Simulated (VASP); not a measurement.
# TaW in VASP: reference runs

Aim: a first look at TaW with PBE, on the cell as given.

All numbers are computed with VASP 6.6.1; they aren't measurements. Logs are shortened: lines on timing, memory, paths and dates and some standing lists are left out, and cuts for length are marked.

**1. The cell of the first run**

The cell holds a slab with vacuum, 10 atoms: a = 2.816 Å, b = 5.326 Å, c = 24.132 Å, α = 90.00°, β = 90.00°, γ = 100.44°.

**2. Single point, PBE (the (1 1 1) slab of TaW, cut from the database cell, not relaxed)**

The input, INCAR:

```
PREC = Accurate
ENCUT = 520
EDIFF = 1E-7
ISMEAR = -1
SIGMA = 0.05
LREAL = False
LASPH = True
NELM = 60
ALGO = Normal
ISIF = 2
LWAVE = False
LCHARG = False
LDIPOL = True
IDIPOL = 3
DIPOL = 0.5 0.5 0.500
GGA = PE
NBANDS = 74
```

The input, KPOINTS:

```
regular mesh
0
Gamma
  10 5 1
```

The input, POSCAR:

```
TaW
1.0
    2.8156310853      0.0000000000      0.0000000000
   -0.9649541523      5.2382903198      0.0000000000
    0.0000000000      0.0000000000     24.1324652242
Ta W
5 5
Direct
    0.2553273592      0.7450174165      0.3107846600
    0.5106547185      0.4900348330      0.4053923300
    0.7659820777      0.2350522495      0.5000000000
    0.0213094369      0.9800696660      0.5946076700
    0.2766367961      0.7250870825      0.6892153400
    0.7553273592      0.2450174165      0.3107846600
    0.0106547185      0.9900348330      0.4053923300
    0.2659820777      0.7350522495      0.5000000000
    0.5213094369      0.4800696660      0.5946076700
    0.7766367961      0.2250870825      0.6892153400
```

Potentials or basis: VASP PAW PBE potentials, release 64 (Ta_pv, W_sv).

Started as:

```console
> cat potpaw_PBE.64/Ta_pv/POTCAR potpaw_PBE.64/W_sv/POTCAR > POTCAR
> mpirun -np 1 vasp_std > vasp.out
```

OUTCAR:

```text
PREC = Accurate
   ENCUT = 520
   EDIFF = 1E-7
   ISMEAR = -1
   LREAL = False
   LASPH = True
   NELM = 60
   ISIF = 2
   GGA = PE

 ion  position               nearest neighbor table
   1  0.255  0.745  0.311-   6 2.78   6 2.78   7 2.78   2 2.82   2 3.23   6 3.23   6 3.23   7 3.23

   2  0.511  0.490  0.405-   7 2.78   7 2.78   6 2.78   8 2.78   3 2.82   1 2.82   1 3.23   3 3.23
                             7 3.23   7 3.23   8 3.23   6 3.23
   3  0.766  0.235  0.500-   8 2.78   8 2.78   7 2.78   9 2.78   4 2.82   2 2.82   2 3.23   4 3.23
                             8 3.23   8 3.23   9 3.23   7 3.23
   4  0.021  0.980  0.595-   9 2.78   9 2.78  10 2.78   8 2.78   5 2.82   3 2.82   5 3.23   3 3.23
                             9 3.23   9 3.23  10 3.23   8 3.23
   5  0.277  0.725  0.689-  10 2.78  10 2.78   9 2.78   4 2.82   4 3.23  10 3.23  10 3.23   9 3.23

   6  0.755  0.245  0.311-   1 2.78   1 2.78   2 2.78   7 2.82   7 3.23   1 3.23   1 3.23   2 3.23

   7  0.011  0.990  0.405-   2 2.78   2 2.78   1 2.78   3 2.78   8 2.82   6 2.82   6 3.23   8 3.23
                             2 3.23   2 3.23   3 3.23   1 3.23
   8  0.266  0.735  0.500-   3 2.78   3 2.78   2 2.78   4 2.78   9 2.82   7 2.82   7 3.23   9 3.23
                             3 3.23   3 3.23   4 3.23   2 3.23
   9  0.521  0.480  0.595-   4 2.78   4 2.78   5 2.78   3 2.78  10 2.82   8 2.82  10 3.23   8 3.23
                             4 3.23   4 3.23   5 3.23   3 3.23
  10  0.777  0.225  0.689-   5 2.78   5 2.78   4 2.78   9 2.82   9 3.23   5 3.23   5 3.23   4 3.23

  LATTYP: Found a simple monoclinic cell.
 ALAT       =     2.8156310853
 B/A-ratio  =     8.5708903237
 C/A-ratio  =     1.8917346041
 COS(beta)  =    -0.1811635073

  Lattice vectors:

 A1 = (   2.8156310853,   0.0000000000,   0.0000000000)
 A2 = (   0.0000000000,   0.0000000000, -24.1324652242)
 A3 = (  -0.9649541523,   5.2382903198,   0.0000000000)

Analysis of symmetry for initial positions (statically):
=====================================================================
 Subroutine PRICEL returns:
 Original cell was already a primitive cell.

 Routine SETGRP: Setting up the symmetry group for a
 simple monoclinic supercell.

 Subroutine GETGRP returns: Found  2 space group operations
 (whereof  1 operations were pure point group operations)
 out of a pool of  4 trial point group operations.

The static configuration has the point symmetry C_1 .
 The point group associated with its full space group is S_2 .

Analysis of symmetry for dynamics (positions and initial velocities):
=====================================================================
 Subroutine PRICEL returns:
 Original cell was already a primitive cell.

 Routine SETGRP: Setting up the symmetry group for a
 simple monoclinic supercell.

 Subroutine GETGRP returns: Found  2 space group operations
 (whereof  1 operations were pure point group operations)
 out of a pool of  4 trial point group operations.

The dynamic configuration has the point symmetry C_1 .
 The point group associated with its full space group is S_2 .

 Subroutine INISYM returns: Found  2 space group operations
 (whereof  1 operations are pure point group operations),
 and found     1 'primitive' translations

----------------------------------------------------------------------------------------

                                     Primitive cell

  volume of cell :     355.9320

  direct lattice vectors                    reciprocal lattice vectors
     2.815631085  0.000000000  0.000000000     0.355160165  0.065424643  0.000000000
    -0.964954152  5.238290320  0.000000000     0.000000000  0.190901981  0.000000000
     0.000000000  0.000000000 24.132465224     0.000000000  0.000000000  0.041437955

  length of vectors
     2.815631085  5.326426756 24.132465224     0.361135884  0.190901981  0.041437955

  position of ions in fractional coordinates (direct lattice)
     0.255327359  0.745017416  0.310784660
     0.510654718  0.490034833  0.405392330
     0.765982078  0.235052250  0.500000000
     0.021309437  0.980069666  0.594607670
     0.276636796  0.725087082  0.689215340
     0.755327359  0.245017416  0.310784660
     0.010654718  0.990034833  0.405392330
     0.265982078  0.735052250  0.500000000
     0.521309437  0.480069666  0.594607670
     0.776636796  0.225087083  0.689215340

  ion indices of the primitive-cell ions
   primitive index   ion index
                 1           1
                 2           2
                 3           3
                 4           4
                 5           5
                 6           6
                 7           7
                 8           8
                 9           9
                10          10

----------------------------------------------------------------------------------------

 KPOINTS: regular mesh

Automatic generation of k-mesh.
 Grid dimensions read from file:
 generate k-points for:   10    5    1

 Generating k-lattice:

  Cartesian coordinates                     Fractional coordinates (reciprocal lattice)
     0.035516016  0.006542464  0.000000000     0.100000000  0.000000000  0.000000000
     0.000000000  0.038180396  0.000000000     0.000000000  0.200000000  0.000000000
     0.000000000  0.000000000  0.041437955     0.000000000  0.000000000  1.000000000

  Length of vectors
     0.036113588  0.038180396  0.041437955

  Shift w.r.t. Gamma in fractional coordinates (k-lattice)
     0.000000000  0.000000000  0.000000000

 Subroutine IBZKPT returns following result:
 ===========================================

 Found     26 irreducible k-points:

 Following reciprocal coordinates:
            Coordinates               Weight
  0.000000  0.000000  0.000000      1.000000
  0.100000 -0.000000  0.000000      2.000000
  0.200000 -0.000000  0.000000      2.000000
  0.300000 -0.000000  0.000000      2.000000
  0.400000  0.000000  0.000000      2.000000
  0.500000 -0.000000  0.000000      1.000000
[... 16 lines left out ...]
 -0.400000  0.400000  0.000000      2.000000
 -0.300000  0.400000  0.000000      2.000000
 [... further k-points ...]
   k-points           NKPTS =     26   k-points in BZ     NKDIM =     26   number of bands    NBANDS=     74
   number of dos      NEDOS =    301   number of ions     NIONS =     10
   total plane-waves  NPLWV = 172800
   dimension x,y,z NGX =    24 NGY =   40 NGZ =  180
   dimension x,y,z NGXF=    48 NGYF=   80 NGZF=  360
   ions per type =               5   5
   NGX,Y,Z   is equivalent  to a cutoff of  14.17, 12.48, 12.40 a.u.
   NGXF,Y,Z  is equivalent  to a cutoff of  28.34, 24.97, 24.80 a.u.
 SYSTEM =  unknown system
   PREC   = accura    normal or accurate (medium, high low for compatibility)
   ISTART =      0    job   : 0-new  1-cont  2-samecut
   ICHARG =      2    charge: 1-file 2-atom 10-const
   ISPIN  =      1    spin polarized calculation?
   LNONCOLLINEAR =      F non collinear calculations
   LSORBIT =      F    spin-orbit coupling
   LASPH  =      T    aspherical Exc in radial PAW
   ENCUT  =  520.0 eV  38.22 Ry    6.18 a.u.   5.24  9.90 44.87*2*pi/ulx,y,z
   NELM   =     60;   NELMIN=  2; NELMDL= -5     # of ELM steps
   EDIFF  = 0.1E-06   stopping-criterion for ELM
   LREAL  =      F    real-space projection
   EDIFFG = 0.1E-05   stopping-criterion for IOM
   NSW    =      0    number of steps for IOM
   IBRION =     -1    ionic relax: 0-MD 1-quasi-New 2-CG
   NFREE  =      0    steps in history (QN), initial steepest desc. (CG)
   ISIF   =      2    stress and relaxation
   ISYM   =      2    0-nonsym 1-usesym 2-fastsym
   POTIM  = 0.5000    time-step for ionic-motion
   TEBEG  =    0.0;   TEEND  =   0.0 temperature during run
   PSTRESS=    0.0 pullay stress
   NELECT =     125.0000    total number of electrons
   NUPDOWN=      -1.0000    fix difference up-down
   EMIN   =  10.00;   EMAX   =-10.00  energy-range for DOS
   EFERMI =   0.00;   METHOD = LEGACY
   ISMEAR =    -1;   SIGMA  =   0.05  broadening in eV -4-tet -1-fermi 0-gaus
   EFERMI_NEDOS =   21; number of points for ismear=-14 and -15
   IALGO  =     38    algorithm
   IMIX   =      4    mixing-type and parameters
     AMIX     =   0.40;   BMIX     =  1.00
     AMIX_MAG =   1.60;   BMIX_MAG =  1.00
  volume/ion in A,a.u.               =      35.59       240.19
  Fermi-wavevector in a.u.,A,eV,Ry     =   1.155019  2.182670 18.151112  1.334069
  Thomas-Fermi vector in A             =   2.291651
   LORBIT       =      0    0 simple, 1 ext, 2 COOP (PROOUT), +10 PAW based schemes
   GGA     = PE    functional components
   LHFCALC =     F    Hartree Fock is set to
   AEXX    =    0.0000 exact exchange contribution
   IVDW    =     0    specifies the selected vdW correction
   LEPSILON=     F    determine dielectric tensor
   LRPA    =     F    only Hartree local field effects (RPA)
 non-spin polarized calculation
  energy-cutoff  :      520.00
  volume of cell :      355.93
 maximum number of plane-waves:      9623
 NGX is ok and might be reduce to    24
   NGX = 11   NGY = 19   NGZ = 89

 number of electron     124.9999993 magnetization

 dipolmoment           0.000000      0.000000      0.000001 electrons x Angstroem

 Free energy of the ion-electron system (eV)
  ---------------------------------------------------
  ext. energy  EPLUGINS =         0.00000000
  ---------------------------------------------------
  free energy    TOTEN  =      -119.27574950 eV

  energy without entropy =     -119.21901707  energy(sigma->0) =     -119.24738328

 E-fermi :   1.4393     XC(G=0):  -7.1138

 val. band max:        1.4290164089   @ k =   0.2000   0.2000   0.0000
 cond. band min:       1.4405023183   @ k =   0.0000   0.2000   0.0000
 fundamental gap:      0.0114859094
 Fermi energy:         1.4393381036

 k-point     1 :       0.0000    0.0000    0.0000
  band No.  band energies     occupation
      1     -72.2468      2.00000
      2     -72.2468      2.00000
      3     -72.1227      2.00000
      4     -72.1200      2.00000
      5     -72.0153      2.00000
      6     -36.7281      2.00000
[... 66 lines left out ...]
     73       4.0225      0.00000
     74       4.0894      0.00000

 k-point     2 :       0.1000   -0.0000    0.0000
  band No.  band energies     occupation
      1     -72.2428      2.00000
      2     -72.2428      2.00000
      3     -72.1187      2.00000
      4     -72.1161      2.00000
      5     -72.0115      2.00000
      6     -36.7142      2.00000
[... 66 lines left out ...]
     73       3.7762      0.00000
     74       3.8929      0.00000

 k-point     3 :       0.2000   -0.0000    0.0000
  band No.  band energies     occupation
      1     -72.2325      2.00000
      2     -72.2325      2.00000
      3     -72.1082      2.00000
      4     -72.1059      2.00000
      5     -72.0015      2.00000
      6     -36.6803      2.00000
[... 1606 lines left out ...]
     73       4.6704      0.00000
     74       4.7129      0.00000

 k-point    24 :      -0.3000    0.4000    0.0000
  band No.  band energies     occupation
      1     -72.2197      2.00000
      2     -72.2197      2.00000
      3     -72.0951      2.00000
      4     -72.0932      2.00000
      5     -71.9891      2.00000
      6     -36.6577      2.00000
[... 66 lines left out ...]
     73       4.2083      0.00000
     74       4.2802      0.00000

 [... further k-points ...]

------------------------ aborting loop because EDIFF is reached ----------------------------------------

 vacuum level on the upper side and lower side of the slab       (xc-potential included)        -0.124        -0.124

  FORCE on cell =-STRESS in cart. coord.  units (eV):
  Direction    XX          YY          ZZ          XY          YZ          ZX
  --------------------------------------------------------------------------------------
  -------------------------------------------------------------------------------------
  Total       -7.0483864     -7.1454805     -0.8425409      0.3385301      0.2530192     -0.2472387
  in kB      -31.7273120    -32.1643674     -3.7925783      1.5238451      1.1389299     -1.1129098
  external PRESSURE =     -22.5614192 kB  Pullay stress =       0.0000000 kB

 VOLUME and BASIS-vectors are now :
 -----------------------------------------------------------------------------
  energy-cutoff  :      520.00
  volume of cell :      355.93
      direct lattice vectors                 reciprocal lattice vectors
     2.815631085  0.000000000  0.000000000     0.355160165  0.065424643  0.000000000
    -0.964954152  5.238290320  0.000000000     0.000000000  0.190901981  0.000000000
     0.000000000  0.000000000 24.132465224     0.000000000  0.000000000  0.041437955

 POSITION                                       TOTAL-FORCE (eV/Angst)
 -----------------------------------------------------------------------------------
     -0.00000      3.90262      7.50000        -0.145548      0.172972     -0.238607
      0.96495      2.56694      9.78312         0.072716      0.058931     -0.368221
      1.92991      1.23127     12.06623         0.000000      0.000000      0.000000
     -0.88572      5.13389     14.34935        -0.072716     -0.058931      0.368221
      0.07923      3.79822     16.63247         0.145548     -0.172972      0.238607
      1.89029      1.28347      7.50000         0.158732     -0.187928      0.715497
     -0.92534      5.18609      9.78312        -0.044921     -0.084491     -0.421751
      0.03962      3.85042     12.06623         0.000000      0.000000      0.000000
      1.00457      2.51474     14.34935         0.044921      0.084491      0.421751
      1.96952      1.17907     16.63247        -0.158732      0.187928     -0.715497
 -----------------------------------------------------------------------------------
    total drift:                               -0.000004     -0.000004      0.000114

  FREE ENERGIE OF THE ION-ELECTRON SYSTEM (eV)
  ---------------------------------------------------
  free  energy   TOTEN  =      -119.2757495041 eV

  energy  without entropy=     -119.2190170658  energy(sigma->0) =     -119.24738328

 vacuum level on the upper side and lower side of the slab         6.158         6.158
```

It took 13 min on 1 thread of Intel Xeon 6975P-C (Granite Rapids), shared host; peak memory 0.72 GiB.

What came out:

- Free energy: -119.2757 eV
- Largest force: 0.757 eV/Å
- Band gap on the k mesh: none (metal or under the smearing width)

Forces on the atoms (eV/Å):
```
Ta  -0.146  0.173 -0.239
Ta   0.073  0.059 -0.368
Ta   0.000  0.000  0.000
Ta  -0.073 -0.059  0.368
Ta   0.146 -0.173  0.239
W    0.159 -0.188  0.715
W   -0.045 -0.084 -0.422
W    0.000  0.000  0.000
W    0.045  0.084  0.422
W   -0.159  0.188 -0.715
```

Levels at points of the mesh, in eV from the Fermi level:
```
           k point  band 61  band 62  band 63  band 64  band 65  band 66
(0.00, 0.00, 0.00)    -0.02     0.21     0.26     0.39     1.02     1.06
(0.50, 0.00, 0.00)    -0.31    -0.17    -0.14     0.11     0.52     0.64
```
